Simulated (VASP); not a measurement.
# A VASP study of CaSnSeS (AM05): structure first, properties next, part 2 of 8

Aim: relax CaSnSeS, then compute properties on the relaxed cell. The cell is invented: it takes the structure of COD entry 1011236, CaS (space group 225 there), with some of its atoms replaced by other elements, volume scaled by an estimate. It may not be a known or stable phase.

VASP 6.6.1, plane waves and PAW; the level of theory is named at each step.

So far. Step 2 (Rough relaxation of the start cell): It ends with forces that vanish by symmetry and a pressure of 0.00 GPa. The relaxed cell has a = 4.139, c = 5.790 Å (conventional setting).

**3. Full relaxation (AM05)**

Level of this step: AM05; plane waves and PAW (Sn_d, Se, Ca_sv, S); invented cell (VASP).

Properties are meant for the cell that this level of theory prefers, so cell and atoms are relaxed first (ISIF = 3) until forces and stress are small; EDIFFG sets the threshold.

The input, INCAR:

```
SYSTEM = CaSnSeS
PREC = Accurate
ENCUT = 400
EDIFF = 1E-06
NELM = 100
ISMEAR = -1
SIGMA = 0.05
LREAL = .FALSE.
ALGO = Normal
GGA = AM
NBANDS = 24
LORBIT = 11
LWAVE = .FALSE.
LCHARG = .FALSE.
KPAR = 2
IBRION = 2
NSW = 60
ISIF = 3
EDIFFG = -0.01
```

The input, POSCAR:

```
CaSnSeS
1.0
    4.1389998019      0.0000000000      0.0000000000
    0.0000000000      4.1389998019      0.0000000000
    0.0000000000      0.0000000000      5.7902442131
Sn Se Ca S
1 1 1 1
Direct
    0.5000000000      0.5000000000      0.5000000000
    0.5000000000      0.5000000000      0.0000000000
    0.0000000000      0.0000000000      0.0000000000
    0.0000000000      0.0000000000      0.5000000000
```

The input, KPOINTS:

```
Automatic mesh
0
Gamma
5 5 4
0 0 0
```

The projector-augmented-wave data sets are Sn_d, Se, Ca_sv and S (PBE family, release 64).

The run is started by

```
mpirun -np 2 vasp_std
```

The log of the run:

```text
[banner, memory and clock lines left out]
running    2 mpi-ranks, on    1 nodes
 distrk:  each k-point on    1 cores,    2 groups
 distr:  one band on    1 cores,    1 groups

 POSCAR found type information on POSCAR SnSeCaS
 POSCAR found :  4 types and       4 ions
 [... a notice as in an earlier step ...]

 LDA part: xc-table for (Slater+PW92), standard interpolation
 POSCAR, INCAR and KPOINTS ok, starting setup
 FFT: planning ... GRIDC
 FFT: planning ... GRID_SOFT
 FFT: planning ... GRID
 WAVECAR not read
 entering main loop
       N       E                     dE             d eps       ncg     rms          rms(c)
DAV:   1     0.287185384398E+03    0.28719E+03   -0.15015E+04   864   0.141E+03
DAV:   2     0.124589263775E+02   -0.27473E+03   -0.26774E+03   904   0.390E+02
DAV:   3    -0.177811714830E+02   -0.30240E+02   -0.29644E+02  1128   0.121E+02
DAV:   4    -0.190560509410E+02   -0.12749E+01   -0.12719E+01  1432   0.253E+01
DAV:   5    -0.191192807290E+02   -0.63230E-01   -0.63214E-01  1304   0.393E+00    0.653E+00
DAV:   6    -0.186210815818E+02    0.49820E+00   -0.12464E+00  1160   0.608E+00    0.420E+00
DAV:   7    -0.185848904016E+02    0.36191E-01   -0.32181E-01  1176   0.296E+00    0.160E+00
DAV:   8    -0.185913918859E+02   -0.65015E-02   -0.49152E-02  1160   0.145E+00    0.215E-01
DAV:   9    -0.185922240302E+02   -0.83214E-03   -0.44216E-03  1352   0.397E-01    0.129E-01
DAV:  10    -0.185925288863E+02   -0.30486E-03   -0.10592E-03  1232   0.175E-01    0.450E-02
DAV:  11    -0.185925997397E+02   -0.70853E-04   -0.22564E-04  1160   0.873E-02    0.318E-02
DAV:  12    -0.185926271061E+02   -0.27366E-04   -0.58253E-05  1096   0.388E-02    0.826E-03
DAV:  13    -0.185926313841E+02   -0.42780E-05   -0.12189E-05   936   0.203E-02    0.552E-03
DAV:  14    -0.185926316391E+02   -0.25506E-06   -0.19860E-06   912   0.814E-03
   1 F= -.18592632E+02 E0= -.18592629E+02  d E =-.185926E+02
 curvature:   0.00 expect dE= 0.000E+00 dE for cont linesearch  0.000E+00
 trial: gam= 0.00000 g(F)=  0.000E+00 g(S)=  0.155E-01 ort = 0.000E+00 (trialstep = 0.100E+01)
 search vector abs. value=  0.155E-01
 bond charge predicted
       N       E                     dE             d eps       ncg     rms          rms(c)
DAV:   1    -0.186519700856E+02   -0.59339E-01   -0.19140E+00   864   0.978E+00    0.106E+00
DAV:   2    -0.186197356781E+02    0.32234E-01   -0.56429E-02  1080   0.184E+00    0.628E-01
DAV:   3    -0.186012007336E+02    0.18535E-01   -0.36659E-02  1064   0.127E+00    0.790E-02
DAV:   4    -0.186013117313E+02   -0.11100E-03   -0.21528E-03  1112   0.321E-01    0.540E-02
DAV:   5    -0.186012918527E+02    0.19879E-04   -0.19222E-04  1336   0.980E-02    0.165E-02
DAV:   6    -0.186012911666E+02    0.68607E-06   -0.17978E-05  1080   0.252E-02    0.103E-02
DAV:   7    -0.186012912981E+02   -0.13145E-06   -0.49092E-06  1008   0.130E-02
   2 F= -.18601291E+02 E0= -.18601287E+02  d E =-.865966E-02
[...]
3 F= -.18601449E+02 E0= -.18601444E+02  d E =-.881728E-02
[...]
4 F= -.18601453E+02 E0= -.18601448E+02  d E =-.882118E-02
[...]
5 F= -.18601450E+02 E0= -.18601445E+02  d E =-.881822E-02
 curvature:  -0.66 expect dE=-0.390E-04 dE for cont linesearch -0.298E-05
 ZBRENT: accuracy reached
 trial: gam=-0.01324 g(F)=  0.160E-63 g(S)=  0.591E-04 ort = 0.264E-03 (trialstep = 0.103E+01)
 search vector abs. value=  0.548E-04
 bond charge predicted
       N       E                     dE             d eps       ncg     rms          rms(c)
DAV:   1    -0.186019823272E+02   -0.53259E-03   -0.13214E-02  1032   0.126E+00    0.132E-01
DAV:   2    -0.186015854774E+02    0.39685E-03   -0.93774E-04  1208   0.318E-01    0.624E-02
DAV:   3    -0.186014696108E+02    0.11587E-03   -0.38572E-04  1240   0.202E-01    0.145E-02
DAV:   4    -0.186014718236E+02   -0.22128E-05   -0.43396E-05  1360   0.327E-02    0.810E-03
DAV:   5    -0.186014733186E+02   -0.14950E-05   -0.28794E-06  1128   0.126E-02    0.515E-03
DAV:   6    -0.186014742083E+02   -0.88963E-06   -0.10160E-06   848   0.815E-03
   6 F= -.18601474E+02 E0= -.18601470E+02  d E =-.243484E-04
 trial-energy change:   -0.000024  1 .order   -0.000024   -0.000057    0.000010
 step:   0.8748(harm=  0.8748)  dis= 0.00000  next Energy=   -18.601474 (dE=-0.243E-04)
 reached required accuracy - stopping structural energy minimisation
```

The job ended after 46 s (2 MPI ranks of Intel Xeon Platinum 8259CL at 2.50GHz (Skylake/Cascade Lake), shared host; peak memory 0.37 GiB; 91 s of CPU time).

Parts of OUTCAR (step 3):

```text
  LATTYP: Found a simple tetragonal cell.
 ALAT       =     4.1389998019
 C/A-ratio  =     1.3989476903

The static configuration has the point symmetry D_4h.

 Found     18 irreducible k-points:

   k-points           NKPTS =     18   k-points in BZ     NKDIM =     18   number of bands    NBANDS=     24

   dimension x,y,z NGX =    28 NGY =   28 NGZ =   40
   dimension x,y,z NGXF=    56 NGYF=   56 NGZF=   80

   ENCUT  =  400.0 eV  29.40 Ry    5.42 a.u.   6.75  6.75  9.44*2*pi/ulx,y,z

   NELECT =      36.0000    total number of electrons

 E-fermi :   5.5245

 k-point     1 :       0.0000    0.0000    0.0000
  band No.  band energies     occupation
    ...
     14       1.8036      2.00000
     15       1.8036      2.00000
     16       3.3287      2.00000
     17       3.5322      2.00000
     18       3.5322      2.00000
     19       6.2833      0.00000
     20       8.0263      0.00000
     21       8.3525      0.00000
     22       8.3525      0.00000
     23       8.4518      0.00000
    ...

 k-point     2 :       0.2000    0.0000    0.0000
  band No.  band energies     occupation
    ...
     14       2.0101      2.00000
     15       2.0307      2.00000
     16       3.0558      2.00000
     17       3.2443      2.00000
     18       3.2955      2.00000
     19       7.1076      0.00000
     20       8.3309      0.00000
     21       8.4930      0.00000
     22       8.5531      0.00000
     23       8.7222      0.00000
    ...

  Total        0.0017714      0.0017714      0.0216543      0.0000000     -0.0000000     -0.0000000
  in kB        0.0285892      0.0285892      0.3494859      0.0000000     -0.0000000     -0.0000000
  external PRESSURE =       0.1355548 kB  Pullay stress =       0.0000000 kB

  energy-cutoff  :      400.00
  volume of cell :       99.27
      direct lattice vectors                 reciprocal lattice vectors
     4.113857693  0.000000000 -0.000000000     0.243080844 -0.000000000 -0.000000000
     0.000000000  4.113857693  0.000000000     0.000000000  0.243080844  0.000000000
     0.000000000 -0.000000000  5.865796409     0.000000000 -0.000000000  0.170479834

 POSITION                                       TOTAL-FORCE (eV/Angst)
 -----------------------------------------------------------------------------------
      2.05693      2.05693      2.93290         0.000000     -0.000000      0.000000
      2.05693      2.05693     -0.00000        -0.000000      0.000000      0.000000
      4.11386      0.00000     -0.00000        -0.000000      0.000000      0.000000
      4.11386     -0.00000      2.93290         0.000000     -0.000000      0.000000
 -----------------------------------------------------------------------------------
    total drift:                                0.000000      0.000000      0.000000

  FREE ENERGIE OF THE ION-ELECTRON SYSTEM (eV)
  ---------------------------------------------------
  free  energy   TOTEN  =       -18.6014742083 eV

  energy  without entropy=      -18.6014647975  energy(sigma->0) =      -18.60146950

 total charge
# of ion       s       p       d       tot
------------------------------------------
    1        1.396   0.659  10.004  12.058
    2        1.445   2.455   0.014   3.914
    3        2.033   5.852   0.247   8.132
    4        1.343   2.324   0.000   3.668
--------------------------------------------------
tot          6.217  11.290  10.264  27.771

[... 2 parts as in an earlier step ...]

[... 7 further parts left out ...]
```

This mesh shows a gap, but another run on the same cell finds none, so it misses the points where the bands meet.

Relaxation path:

```
step  energy less that of the first step (eV)  largest force (eV/Å)  pressure (GPa)  volume (Å³)
   1                                   0.0000                0.0000            0.09        99.19
   2                                  -0.0087                0.0000           -0.03        99.39
   3                                  -0.0088                0.0000           -0.07        99.42
   4                                  -0.0088                0.0000           -0.06        99.42
   5                                  -0.0088                0.0000           -0.06        99.41
   6                                  -0.0088                0.0000            0.01        99.27
```

```
conventional cell, symmetrised  before  after  change
                         a (Å)   4.139  4.114  -0.6 %
                         b (Å)   4.139  4.114  -0.6 %
                         c (Å)   5.790  5.866  +1.3 %
              volume (Å³/atom)   24.80  24.82  +0.1 %
```

The relaxed structure:

```cif
data_structure
_symmetry_space_group_name_H-M 'P 1'
_symmetry_Int_Tables_number 1
_cell_length_a 4.1139
_cell_length_b 4.1139
_cell_length_c 5.8658
_cell_angle_alpha 90.000
_cell_angle_beta 90.000
_cell_angle_gamma 90.000
_cell_volume 99.27
loop_
_atom_site_label
_atom_site_type_symbol
_atom_site_fract_x
_atom_site_fract_y
_atom_site_fract_z
_atom_site_occupancy
Sn1 Sn 0.50000 0.50000 0.50000 1
Se2 Se 0.50000 0.50000 0.00000 1
Ca3 Ca 0.00000 0.00000 0.00000 1
S4 S 0.00000 0.00000 0.50000 1
```

This step gave:

```
irreducible k-points : 18
free energy (TOTEN)  : -18.60 eV
Fermi energy         : 5.524 eV
pressure             : 0.01356 GPa
```

It ends with forces that vanish by symmetry and a pressure of 0.01 GPa.

**4. Single point with fields (AM05)**

A single point on the relaxed cell gives a clean self-consistent state, with density, ELF and potential written out.

INCAR, as its differences from that of step 3:

```diff
@@ -13,7 +13,5 @@
 LWAVE = .FALSE.
-LCHARG = .FALSE.
-KPAR = 2
-IBRION = 2
-NSW = 60
-ISIF = 3
-EDIFFG = -0.01
+LCHARG = .TRUE.
+ISIF = 2
+LELF = .TRUE.
+LVHAR = .TRUE.
```

The input, POSCAR:

```
CaSnSeS
1.0
    4.1138576934      0.0000000000      0.0000000000
    0.0000000000      4.1138576934      0.0000000000
    0.0000000000      0.0000000000      5.8657964086
Sn Se Ca S
1 1 1 1
Direct
    0.5000000000      0.5000000000      0.5000000000
    0.5000000000      0.5000000000      0.0000000000
    0.0000000000      0.0000000000      0.0000000000
    0.0000000000      0.0000000000      0.5000000000
```

KPOINTS is that of step 3.

The run is started by

```
mpirun -np 2 vasp_std
```

The log of the run:

```text
[banner, memory and clock lines left out]
running    2 mpi-ranks, on    1 nodes
 distrk:  each k-point on    2 cores,    1 groups
 distr:  one band on    1 cores,    2 groups

 POSCAR found type information on POSCAR SnSeCaS
 POSCAR found :  4 types and       4 ions
 [... a notice as in an earlier step ...]

 LDA part: xc-table for (Slater+PW92), standard interpolation
 POSCAR, INCAR and KPOINTS ok, starting setup
 FFT: planning ... GRIDC
 FFT: planning ... GRID_SOFT
 FFT: planning ... GRID
 WAVECAR not read
 entering main loop
       N       E                     dE             d eps       ncg     rms          rms(c)
DAV:   1     0.283018622589E+03    0.28302E+03   -0.15025E+04   872   0.144E+03
DAV:   2     0.106422570976E+02   -0.27238E+03   -0.26589E+03   920   0.390E+02
DAV:   3    -0.177440354301E+02   -0.28386E+02   -0.27957E+02  1120   0.117E+02
DAV:   4    -0.190838378183E+02   -0.13398E+01   -0.13368E+01  1448   0.258E+01
DAV:   5    -0.191273344197E+02   -0.43497E-01   -0.43479E-01  1272   0.318E+00    0.658E+00
DAV:   6    -0.186310224886E+02    0.49631E+00   -0.12566E+00  1136   0.602E+00    0.423E+00
DAV:   7    -0.185939339659E+02    0.37089E-01   -0.32650E-01  1160   0.296E+00    0.160E+00
DAV:   8    -0.186003283470E+02   -0.63944E-02   -0.53168E-02  1160   0.149E+00    0.210E-01
DAV:   9    -0.186011013574E+02   -0.77301E-03   -0.51722E-03  1376   0.415E-01    0.130E-01
DAV:  10    -0.186013680076E+02   -0.26665E-03   -0.10517E-03  1200   0.176E-01    0.484E-02
DAV:  11    -0.186014504380E+02   -0.82430E-04   -0.20855E-04  1160   0.825E-02    0.322E-02
DAV:  12    -0.186014842945E+02   -0.33856E-04   -0.63087E-05  1088   0.394E-02    0.796E-03
DAV:  13    -0.186014887874E+02   -0.44929E-05   -0.10512E-05   928   0.186E-02    0.561E-03
DAV:  14    -0.186014889208E+02   -0.13340E-06   -0.15175E-06   848   0.732E-03
   1 F= -.18601489E+02 E0= -.18601484E+02  d E =-.941104E-05
```

It took 14 s on 2 MPI ranks; peak memory 0.3 GiB.

From OUTCAR (step 4):

```text
  LATTYP: Found a simple tetragonal cell.
 ALAT       =     4.1138576934
 C/A-ratio  =     1.4258627414

The static configuration has the point symmetry D_4h.

 Found     18 irreducible k-points:

   ENCUT  =  400.0 eV  29.40 Ry    5.42 a.u.   6.71  6.71  9.57*2*pi/ulx,y,z

   NELECT =      36.0000    total number of electrons

 E-fermi :   5.5244

 k-point     1 :       0.0000    0.0000    0.0000
  band No.  band energies     occupation
    ...
     14       1.8036      2.00000
     15       1.8036      2.00000
     16       3.3288      2.00000
     17       3.5320      2.00000
     18       3.5320      2.00000
     19       6.2831      0.00000
     20       8.0260      0.00000
     21       8.3523      0.00000
     22       8.3523      0.00000
     23       8.4517      0.00000
    ...

 k-point     2 :       0.2000    0.0000    0.0000
  band No.  band energies     occupation
    ...
     14       2.0099      2.00000
     15       2.0308      2.00000
     16       3.0559      2.00000
     17       3.2442      2.00000
     18       3.2956      2.00000
     19       7.1075      0.00000
     20       8.3307      0.00000
     21       8.4929      0.00000
     22       8.5529      0.00000
     23       8.7218      0.00000
    ...

  Total       -0.0017386     -0.0017386      0.0236034      0.0000000      0.0000000      0.0000000
  in kB       -0.0280600     -0.0280600      0.3809434      0.0000000      0.0000000      0.0000000
  external PRESSURE =       0.1082745 kB  Pullay stress =       0.0000000 kB

  energy-cutoff  :      400.00
  volume of cell :       99.27
      direct lattice vectors                 reciprocal lattice vectors
     4.113857693  0.000000000  0.000000000     0.243080844  0.000000000  0.000000000
     0.000000000  4.113857693  0.000000000     0.000000000  0.243080844  0.000000000
     0.000000000  0.000000000  5.865796409     0.000000000  0.000000000  0.170479834

 POSITION                                       TOTAL-FORCE (eV/Angst)
 -----------------------------------------------------------------------------------
      2.05693      2.05693      2.93290         0.000000      0.000000      0.000000
      2.05693      2.05693      0.00000         0.000000      0.000000      0.000000
      0.00000      0.00000      0.00000         0.000000      0.000000      0.000000
      0.00000      0.00000      2.93290         0.000000      0.000000      0.000000
 -----------------------------------------------------------------------------------
    total drift:                                0.000000      0.000000      0.000000

  FREE ENERGIE OF THE ION-ELECTRON SYSTEM (eV)
  ---------------------------------------------------
  free  energy   TOTEN  =       -18.6014889208 eV

  energy  without entropy=      -18.6014795098  energy(sigma->0) =      -18.60148422

 total charge
# of ion       s       p       d       tot
------------------------------------------
    1        1.396   0.659  10.004  12.058
    2        1.445   2.456   0.014   3.914
    3        2.033   5.852   0.247   8.132
    4        1.343   2.324   0.000   3.667
--------------------------------------------------
tot          6.217  11.290  10.264  27.771

[... 4 parts as in an earlier step ...]

[... 6 further parts left out ...]
```

Numbers from this step:

| Quantity | Value |
| --- | --- |
| SCF cycles | 14 |
| pressure | 0.01083 GPa |

Valence electrons inside each PAW sphere by angular momentum. Sphere charges, by row:

```
atom  s (e)  p (e)  d (e)  tot (e)
 Sn1  1.396  0.659     10    12.06
 Se2  1.445  2.456  0.014    3.914
 Ca3  2.033  5.852  0.247    8.132
  S4  1.343  2.324      0    3.667
```

ELF in the ac plane at fractional y = 0.000, with atoms of Ca and S within 0.2 Å of it. It is the smooth field of the valence electrons, not physical close to the nuclei.

Ten even steps from '_' (0.02) to '@' (0.89), each cell a mean:
```
**####==____________..**%%##
%%%%**::______________--##%%
**++::__________________--++
....______________________..
------::____________..::----
@@@@##**::________..==**%%@@
@@@@@@##==..______::**%%@@@@
%%@@@@%%++::____..--##@@@@@@
++##@@@@**--____..==##@@%%**
--**@@@@**--____..==%%@@%%++
##%%@@%%**::____..--##@@@@%%
@@@@@@%%++::______::**%%@@@@
@@@@%%**--..______..==##@@@@
****++--..__________::==++**
..________________________..
==--..__________________::--
%%##++..______________::**%%
######==____________..++%%##
++**%%++____________..**##**
```
Columns run along a (4.1 Å), rows up along c (5.9 Å). Atoms in or near the plane, at fractional coordinates: Ca at (0.00, 0.00), S at (0.00, 0.50).

Valence density in the ac plane at fractional y = 0.000, with atoms of Ca and S within 0.2 Å of it. It is the smooth field of the valence electrons, not physical close to the nuclei.

Ten steps, logarithmic in the rise over the least value, from '0' (0.0 e/Å³) to '9' (6.4 e/Å³), each cell a mean:
```
99741000012589
87531000001368
54310000000135
22100000000122
22110000000122
43321000001234
55431100012345
66542100113456
45643110123565
15653210123564
56542100113466
65432100012455
44321000001234
32210000001123
22100000000112
43210000000134
76420000001357
98641000002579
99751100012589
```
Columns run along a (4.1 Å), rows up along c (5.9 Å). Atoms in or near the plane, at fractional coordinates: Ca at (0.00, 0.00), S at (0.00, 0.50).

Electrostatic potential energy in the ac plane at fractional y = 0.000, with atoms of Ca and S within 0.2 Å of it. With pseudopotentials it is smooth inside the atoms' cores, unlike the true potential.

Values in eV, 19 rows by 14 columns, each cell a mean:
```
-36 -31 -21 -12  -3   0   1   2   1  -1  -6 -14 -25 -33
-26 -23 -15  -8  -2   0   2   2   1   0  -4 -10 -19 -24
-14 -12  -7  -4   0   1   2   2   2   1  -2  -4 -10 -13
 -5  -4  -2  -1   1   2   3   3   2   2   1  -1  -3  -4
 -1   0   1   1   2   3   3   3   3   2   2   1   0  -1
 -2  -1   1   2   3   3   3   3   3   3   2   2   0  -2
-16 -11  -3   1   2   3   3   3   3   3   2   0  -5 -13
-65 -52 -18  -3   2   3   3   3   3   2   0  -5 -31 -57
-79 -77 -38  -8   1   2   3   3   3   2  -1 -13 -58 -78
-79 -79 -43 -10   0   2   3   3   3   2  -2 -15 -63 -79
-74 -64 -25  -5   1   2   3   3   3   2   0  -7 -42 -68
-35 -24  -7  -1   2   3   3   3   3   3   1  -2 -12 -28
 -4  -3   0   2   3   3   3   3   3   3   2   1  -1  -3
 -1   0   1   2   2   3   3   3   3   3   2   2   1   0
 -3  -2  -1   0   2   2   3   3   3   2   1   0  -2  -3
-11  -9  -5  -2   0   1   2   2   2   1  -1  -3  -7 -10
-22 -19 -12  -6  -1   1   2   2   2   0  -3  -8 -15 -20
-33 -29 -19 -11  -3   0   2   2   1  -1  -6 -13 -23 -31
-40 -34 -23 -13  -4   0   1   2   1  -1  -7 -16 -27 -36
```
Columns run along a (4.1 Å; values clipped at the 3rd and 97th percentile), rows up along c (5.9 Å). Atoms in or near the plane, at fractional coordinates: Ca at (0.00, 0.00), S at (0.00, 0.50).

In this run the pressure is 0.01 GPa, small enough to go on.

(Part 2 of 8 ends here.)

[Lines on the potential files, build, host, timing and source positions are cut from VASP's logs without a mark.]

[Logs are printed without paths, hosts, clocks, repeated set-up lines and the standing remarks that a program may print on its own settings, such as how far it seeks lower states.]

[Hosts, paths, dates, database ids (printed as entryN), source tags and the programs' standing remarks are cut or masked in the printed files.]

[A measured line is paired with the nearest computed mode of its activity, which favours agreement.]

[In band tables of VASP the shares of atoms and orbitals are scaled to a sum of 1 inside the atoms' spheres.]
